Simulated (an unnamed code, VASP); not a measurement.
# Cross-check of ErAs between VASP and the unnamed code, part 2 of 3

Wanted: the spread between two codes on one cell, functional and k mesh. The cell is taken from a series of runs on this material, whose earlier steps may have relaxed, scaled, displaced or heated it; both programs get it as it stands.

VASP 6.6.1 and the unnamed code.

So far: Set-up; the unnamed code: relaxation of cell and atoms, BLYP with D3(BJ).

In doubt: a part-filled 4f shell, where there is one, can sit in one of many states (step 2), so energies may not be the lowest and differences between runs may mislead.

### Step 3. VASP: relaxation of cell and atoms, BLYP with D3(BJ)

Level of this step: BLYP with D3(BJ), spin-polarised from a ferromagnetic start; plane waves and PAW (Er, As) (VASP).

The same cell, functional (in two slightly different forms), mesh and smearing now go to VASP, with its own data sets.

Lines of VASP's logs that name or quote its potential files are left out.

Input file INCAR:

```
SYSTEM = ErAs
PREC = Accurate
ENCUT = 600
EDIFF = 1E-07
NELM = 200
ISMEAR = 0
SIGMA = 0.1
LREAL = .FALSE.
ALGO = Normal
GGA = B5
ALDAX = 1
AGGAX = 1
AGGAC = 1
ALDAC = 0
IVDW = 12
VDW_S6 = 1
VDW_S8 = 2.6996
VDW_A1 = 0.4298
VDW_A2 = 4.2359
NBANDS = 22
ISPIN = 2
MAGMOM = 2.7 0.05
LASPH = .TRUE.
LMAXMIX = 6
AMIX = 0.2
BMIX = 1E-04
AMIX_MAG = 0.8
BMIX_MAG = 1E-04
LORBIT = 11
LWAVE = .FALSE.
LCHARG = .FALSE.
ISIF = 3
IBRION = 2
NSW = 80
EDIFFG = -0.005
GGA_COMPAT = .FALSE.
NELMIN = 4
KPAR = 2
```

Input file POSCAR:

```
ErAs
1.0
    0.0000000000      2.8742700000      2.8742700000
    2.8742700000      0.0000000000      2.8742700000
    2.8742700000      2.8742700000      0.0000000000
Er As
1 1
Direct
    0.5000000000      0.5000000000      0.5000000000
    0.0000000000      0.0000000000      0.0000000000
```

Input file KPOINTS:

```
Automatic mesh
0
Gamma
10 10 10
0 0 0
```

PAW data sets: Er and As (PBE family, release 64).

Launch:

```console
> mpirun -np 2 vasp_std
```

Numbers of over 12 decimals in the logs are rounded to 6 here.

The program printed:

```text
[banner, memory and clock lines left out]
running    2 mpi-ranks, on    1 nodes
 distrk:  each k-point on    1 cores,    2 groups
 distr:  one band on    1 cores,    1 groups

 POSCAR found type information on POSCAR ErAs
 POSCAR found :  2 types and       2 ions
|                                                                             |
|               ----> ADVICE to this user running VASP <----                  |
|                                                                             |
|     You enforced a specific xc type in the INCAR file but a different       |
|     [... a line on the potential file left out ...]
|     I HOPE YOU KNOW WHAT YOU ARE DOING!                                     |
|                                                                             |

 LDA part: xc-table for (Slater(with rela. corr.)+VWN5), standard interpolation
 POSCAR, INCAR and KPOINTS ok, starting setup
 FFT: planning ... GRIDC
 FFT: planning ... GRID_SOFT
 FFT: planning ... GRID
 WAVECAR not read
 entering main loop
       N       E                     dE             d eps       ncg     rms          rms(c)
DAV:   1     0.181421120538E+03    0.18142E+03   -0.10673E+04  6248   0.729E+03
DAV:   2     0.220806082832E+02   -0.15934E+03   -0.14768E+03  6274   0.681E+02
DAV:   3    -0.642733048357E+01   -0.28508E+02   -0.27544E+02  5908   0.157E+02
DAV:   4    -0.107185248735E+02   -0.42912E+01   -0.42311E+01  7906   0.486E+01
DAV:   5    -0.112663617258E+02   -0.54784E+00   -0.53029E+00  5974   0.172E+01    0.349E+01
DAV:   6    -0.128811764946E+02   -0.16148E+01   -0.12062E+01  6460   0.118E+02    0.446E+01
DAV:   7    -0.109682935245E+02    0.19129E+01   -0.41232E+01  5668   0.922E+01    0.314E+01
DAV:   8    -0.108345341170E+02    0.13376E+00   -0.94439E-01  8226   0.184E+01    0.214E+01
DAV:   9    -0.109757510938E+02   -0.14122E+00   -0.10857E+00  7020   0.333E+01    0.157E+01
DAV:  10    -0.108231778416E+02    0.15257E+00   -0.22892E-01  7464   0.234E+01    0.124E+01
DAV:  11    -0.108686910521E+02   -0.45513E-01   -0.33956E-01  7600   0.229E+01    0.679E+00
DAV:  12    -0.108845849650E+02   -0.15894E-01   -0.51736E-02  7426   0.649E+00    0.329E+00
DAV:  13    -0.108841392398E+02    0.44573E-03   -0.27198E-02  7844   0.347E+00    0.296E+00
DAV:  14    -0.108810277045E+02    0.31115E-02   -0.29779E-03  7238   0.235E+00    0.235E+00
DAV:  15    -0.108849424144E+02   -0.39147E-02   -0.14666E-03  7924   0.120E+00    0.120E+00
DAV:  16    -0.108861283992E+02   -0.11860E-02   -0.17417E-03  7804   0.959E-01    0.515E-01
DAV:  17    -0.108865853852E+02   -0.45699E-03   -0.32706E-04  6212   0.999E-01    0.145E-01
DAV:  18    -0.108866182836E+02   -0.32898E-04   -0.11227E-04  8098   0.237E-01    0.153E-01
DAV:  19    -0.108866185003E+02   -0.21670E-06   -0.20560E-05  7750   0.711E-02    0.635E-02
DAV:  20    -0.108866161056E+02    0.23946E-05   -0.30918E-06  7756   0.178E-02    0.479E-02
DAV:  21    -0.108866151706E+02    0.93504E-06   -0.19833E-06  7030   0.716E-02    0.248E-02
DAV:  22    -0.108866150224E+02    0.14816E-06   -0.54172E-07  6154   0.171E-02    0.126E-02
DAV:  23    -0.108866149874E+02    0.35007E-07   -0.32850E-07  3606   0.185E-02
   1 F= -.12822904E+02 E0= -.12792567E+02  d E =-.128229E+02  mag=     2.7525
 curvature:   0.00 expect dE= 0.000E+00 dE for cont linesearch  0.000E+00
 trial: gam= 0.00000 g(F)=  0.423E-58 g(S)=  0.720E-03 ort = 0.000E+00 (trialstep = 0.100E+01)
 search vector abs. value=  0.720E-03
 bond charge predicted
       N       E                     dE             d eps       ncg     rms          rms(c)
DAV:   1    -0.110706583018E+02   -0.18404E+00   -0.61518E-01  5900   0.250E+01    0.936E+00
DAV:   2    -0.116082818564E+02   -0.53762E+00   -0.10851E+01  5400   0.102E+02    0.134E+01
DAV:   3    -0.109631590846E+02    0.64512E+00   -0.15143E+00  5680   0.484E+01    0.389E+00
DAV:   4    -0.109062813250E+02    0.56878E-01   -0.14435E-01  7544   0.171E+01    0.842E-01
DAV:   5    -0.109035762357E+02    0.27051E-02   -0.16286E-02  7382   0.226E+00    0.530E-01
DAV:   6    -0.109019520240E+02    0.16242E-02   -0.36600E-03  8130   0.112E+00    0.485E-01
DAV:   7    -0.109017110602E+02    0.24096E-03   -0.21296E-03  8250   0.487E-01    0.547E-01
DAV:   8    -0.109020237450E+02   -0.31268E-03   -0.61151E-04  7224   0.925E-01    0.596E-01
DAV:   9    -0.109017544863E+02    0.26926E-03   -0.51893E-04  8042   0.126E-01    0.491E-01
DAV:  10    -0.109012916018E+02    0.46288E-03   -0.20855E-03  6904   0.171E+00    0.282E-01
DAV:  11    -0.109013223557E+02   -0.30754E-04   -0.16116E-04  7390   0.103E-01    0.218E-01
DAV:  12    -0.109013732544E+02   -0.50899E-04   -0.98897E-05  8118   0.127E-01    0.122E-01
DAV:  13    -0.109013568542E+02    0.16400E-04   -0.78945E-05  7480   0.302E-01    0.450E-02
DAV:  14    -0.109013625697E+02   -0.57155E-05   -0.22966E-05  8090   0.323E-02    0.258E-02
DAV:  15    -0.109013643044E+02   -0.17347E-05   -0.16790E-05  8184   0.111E-01    0.273E-02
DAV:  16    -0.109013640498E+02    0.25460E-06   -0.19143E-06  7130   0.222E-02    0.193E-02
DAV:  17    -0.109013638242E+02    0.22561E-06   -0.44008E-07  5394   0.196E-02    0.111E-02
DAV:  18    -0.109013638182E+02    0.59263E-08   -0.12697E-07  3548   0.865E-03
   2 F= -.12823037E+02 E0= -.12792678E+02  d E =-.132422E-03  mag=     2.7518
 trial-energy change:   -0.000132  1 .order   -0.000168   -0.000720    0.000384
 step:   0.6060(harm=  0.6522)  dis= 0.00000  next Energy=   -12.823114 (dE=-0.210E-03)
 bond charge predicted
       N       E                     dE             d eps       ncg     rms          rms(c)
DAV:   1    -0.109158140641E+02   -0.14450E-01   -0.96044E-02  5906   0.978E+00    0.270E+00
DAV:   2    -0.109577391222E+02   -0.41925E-01   -0.35995E-01  5368   0.273E+01    0.544E+00
DAV:   3    -0.108969300757E+02    0.60809E-01   -0.38836E-01  5398   0.200E+01    0.786E-01
DAV:   4    -0.108965393246E+02    0.39075E-03   -0.46687E-03  7832   0.165E+00    0.381E-01
DAV:   5    -0.108959375781E+02    0.60175E-03   -0.10522E-03  7894   0.833E-01    0.189E-01
DAV:   6    -0.108956906279E+02    0.24695E-03   -0.51760E-04  8138   0.159E-01    0.150E-01
DAV:   7    -0.108956640141E+02    0.26614E-04   -0.12774E-04  8052   0.191E-01    0.162E-01
DAV:   8    -0.108956636003E+02    0.41385E-06   -0.12524E-05  5600   0.218E-02    0.173E-01
DAV:   9    -0.108956677019E+02   -0.41016E-05   -0.11681E-05  8170   0.415E-02    0.148E-01
DAV:  10    -0.108956998302E+02   -0.32128E-04   -0.15143E-04  7864   0.230E-01    0.989E-02
DAV:  11    -0.108956900381E+02    0.97921E-05   -0.27589E-05  7598   0.156E-01    0.821E-02
DAV:  12    -0.108956960808E+02   -0.60427E-05   -0.77963E-06  7710   0.378E-02    0.401E-02
DAV:  13    -0.108956967792E+02   -0.69842E-06   -0.44824E-06  7904   0.344E-02    0.302E-02
DAV:  14    -0.108956964942E+02    0.28500E-06   -0.22422E-07  4666   0.585E-03    0.197E-02
DAV:  15    -0.108956963790E+02    0.11521E-06   -0.20308E-07  4148   0.754E-03    0.619E-03
DAV:  16    -0.108956964049E+02   -0.25879E-07   -0.10257E-07  2800   0.120E-02
   3 F= -.12823110E+02 E0= -.12792760E+02  d E =-.205776E-03  mag=     2.7520
 curvature:  -0.32 expect dE=-0.291E-07 dE for cont linesearch -0.291E-07
 trial: gam=-0.01111 g(F)=  0.392E-59 g(S)=  0.909E-07 ort = 0.809E-05 (trialstep = 0.921E+00)
 search vector abs. value=  0.111E-09
 reached required accuracy - stopping structural energy minimisation
```

Parts of OUTCAR (step 3):

```text
ion  position               nearest neighbor table
   1  0.500  0.500  0.500-   2 2.87   2 2.87   2 2.87   2 2.87   2 2.87   2 2.87
   2  0.000  0.000  0.000-   1 2.87   1 2.87   1 2.87   1 2.87   1 2.87   1 2.87

  LATTYP: Found a face centered cubic cell.
 ALAT       =     5.7485400000

 Subroutine GETGRP returns: Found 48 space group operations
 (whereof 48 operations were pure point group operations)

The static configuration has the point symmetry O_h .

 Found     47 irreducible k-points:

   k-points           NKPTS =     47   k-points in BZ     NKDIM =     47   number of bands    NBANDS=     22

   dimension x,y,z NGX =    32 NGY =   32 NGZ =   32
   dimension x,y,z NGXF=    64 NGYF=   64 NGZF=   64

   ENCUT  =  600.0 eV  44.10 Ry    6.64 a.u.   8.12  8.12  8.12*2*pi/ulx,y,z

   NELECT =      27.0000    total number of electrons

 k-points in reciprocal lattice and weights: Automatic mesh
   0.00000000  0.00000000  0.00000000       0.001
   0.10000000  0.00000000  0.00000000       0.008
   0.20000000  0.00000000  0.00000000       0.008
   0.30000000  0.00000000  0.00000000       0.008
   0.40000000  0.00000000  0.00000000       0.008
   0.50000000  0.00000000  0.00000000       0.004
   0.10000000  0.10000000  0.00000000       0.006
   0.20000000  0.10000000  0.00000000       0.024
   0.30000000  0.10000000  0.00000000       0.024
[...]
-0.30000000  0.40000000  0.20000000       0.024
  -0.30000000  0.50000000  0.20000000       0.012

 Edisp (eV)   -1.92167

 average (electrostatic) potential at core
       1 -37.3820       2 -49.7468

 E-fermi :   3.5620

 spin component 1
 k-point     1 :       0.0000    0.0000    0.0000
  band No.  band energies     occupation
    ...
      8       0.9372      1.00000
      9       0.9372      1.00000
     10       1.5109      1.00000
     11       1.5109      1.00000
     12       1.5109      1.00000
     13       4.7527      0.00000
     14       4.7527      0.00000
     15       4.7527      0.00000
     16       5.9282      0.00000
     17       5.9282      0.00000
    ...

 k-point     2 :       0.1000    0.0000    0.0000
  band No.  band energies     occupation
    ...
      8       0.9441      1.00000
      9       0.9442      1.00000
     10       1.5055      1.00000
     11       1.5055      1.00000
     12       1.5112      1.00000
     13       3.7955      0.00048
     14       4.2011      0.00000
     15       4.2011      0.00000
     16       6.1570      0.00000
     17       6.1570      0.00000
    ...

 k-point     3 :       0.2000    0.0000    0.0000
  band No.  band energies     occupation
    ...
     11       1.4920      1.00000
     12       1.5118      1.00000
     13       2.4128      1.00000
     14       3.3813      0.99470
     15       3.3813      0.99470
     16       6.4644      0.00000
     17       6.6393      0.00000
     18       6.6393      0.00000
     19       8.8604      0.00000
     20       8.8604      0.00000
    ...

 k-point     4 :       0.3000    0.0000    0.0000
  band No.  band energies     occupation
    ...
     11       1.4769      1.00000
     12       1.4769      1.00000
     13       1.5125      1.00000
     14       2.7106      1.00000
     15       2.7106      1.00000
     16       6.8479      0.00000
     17       7.3427      0.00000
     18       7.3427      0.00000
     19      10.3820      0.00000
     20      10.3820      0.00000
    ...

 k-point     5 :       0.4000    0.0000    0.0000
  band No.  band energies     occupation
    ...
     11       1.4658      1.00000
     12       1.4658      1.00000
     13       1.5131      1.00000
     14       2.2692      1.00000
     15       2.2692      1.00000
     16       7.5185      0.00000
     17       8.1329      0.00000
     18       8.1329      0.00000
     19       9.8198      0.00000
     20      11.6739      0.00000
    ...

 k-point     6 :       0.5000    0.0000    0.0000
  band No.  band energies     occupation
    ...
     11       1.4619      1.00000
     12       1.4619      1.00000
     13       1.5133      1.00000
     14       2.1102      1.00000
     15       2.1102      1.00000
     16       8.3718      0.00000
     17       8.5588      0.00000
     18       8.5588      0.00000
     19       8.7038      0.00000
     20      11.9212      0.00000
    ...

 Edisp (eV)   -1.92741

  Total       0.00112     0.00112     0.00112    -0.00000     0.00000    -0.00000
  in kB       0.03765     0.03765     0.03765    -0.00000     0.00000    -0.00000
  external pressure =        0.04 kB  Pullay stress =        0.00 kB

  energy-cutoff  :      600.00
  volume of cell :       47.70
      direct lattice vectors                 reciprocal lattice vectors
     0.000000000  2.878460953  2.878460953    -0.173703937  0.173703937  0.173703937
     2.878460953  0.000000000  2.878460953     0.173703937 -0.173703937  0.173703937
     2.878460953  2.878460953  0.000000000     0.173703937  0.173703937 -0.173703937

 POSITION                                       TOTAL-FORCE (eV/Angst)
 -----------------------------------------------------------------------------------
      2.87846      2.87846      2.87846        -0.000000     -0.000000      0.000000
      0.00000      0.00000      0.00000         0.000000      0.000000     -0.000000
 -----------------------------------------------------------------------------------
    total drift:                               -0.000000     -0.000000      0.000000

  FREE ENERGIE OF THE ION-ELECTRON SYSTEM (eV)
  ---------------------------------------------------
  free  energy   TOTEN  =       -12.8231098583 eV

  energy  without entropy=      -12.7624096754  energy(sigma->0) =      -12.79275977

 reached required accuracy - stopping structural energy minimisation

 total charge
# of ion       s       p       d       f       tot
--------------------------------------------------
    1        2.073   5.791   0.481  11.244  19.590
    2        1.224   1.685   0.013   0.000   2.922
--------------------------------------------------
tot          3.297   7.476   0.494  11.244  22.512

 magnetization (x)
# of ion       s       p       d       f       tot
--------------------------------------------------
    1        0.001  -0.017   0.042   2.596   2.622
    2        0.000   0.028   0.001   0.000   0.029
--------------------------------------------------
tot          0.002   0.011   0.043   2.596   2.652

[... 6 further parts left out ...]
```

The cell holds one magnetic atom, so no antiferromagnetic order fits into it. Without U or exact exchange, f electrons of an open shell come out too delocalised. The PAW data sets were made with PBE, which is usual practice but a small mismatch for other functionals. The run keeps the 48 symmetry operations of its start, so it cannot find a distortion of lower symmetry.

### Step 4. Comparison

Known differences besides the potentials themselves: VASP starts from the moments at which the unnamed code ended; the data sets hold 37 valence electrons in the unnamed code (on its default PAW (the set named soft_2) files) and 27 in VASP; the cutoff is 420 eV in the unnamed code and 600 eV in VASP; the unnamed code makes its cores anew for this functional, VASP keeps those of its PBE data sets; VASP's log shows a relativistic correction to its local exchange, the unnamed code's none; the unnamed code adds a Pulay correction to the stress that steers its cell, VASP none; site moments are counted in spheres of each program's own size. Total energies have different zeros and are not compared.

Compared:

| quantity | unnamed code | VASP | difference |
| --- | --- | --- | --- |
| volume (Å³) | 47.30 | 47.70 | -0.85 % |
| edge a after relaxation, in the typed setting (Å) | 4.059 | 4.071 | -0.28 % |
| total moment (μB) | 2.79 | 2.75 | +0.04 |
| moment on Er1 (μB) | 2.70 | 2.62 | +0.08 |

(Part 2 of 3 ends here.)

[Lines on the potential files, build, host, timing and source positions are cut from VASP's logs without a mark.]

[Logs are printed without paths, hosts, clocks, repeated set-up lines and the standing remarks that a program may print on its own settings, such as how far it seeks lower states.]

[Hosts, paths, dates, database ids (printed as entryN), source tags and the programs' standing remarks are cut or masked in the printed files.]

[VASP runs that did not converge can be left out without a line of their own.]
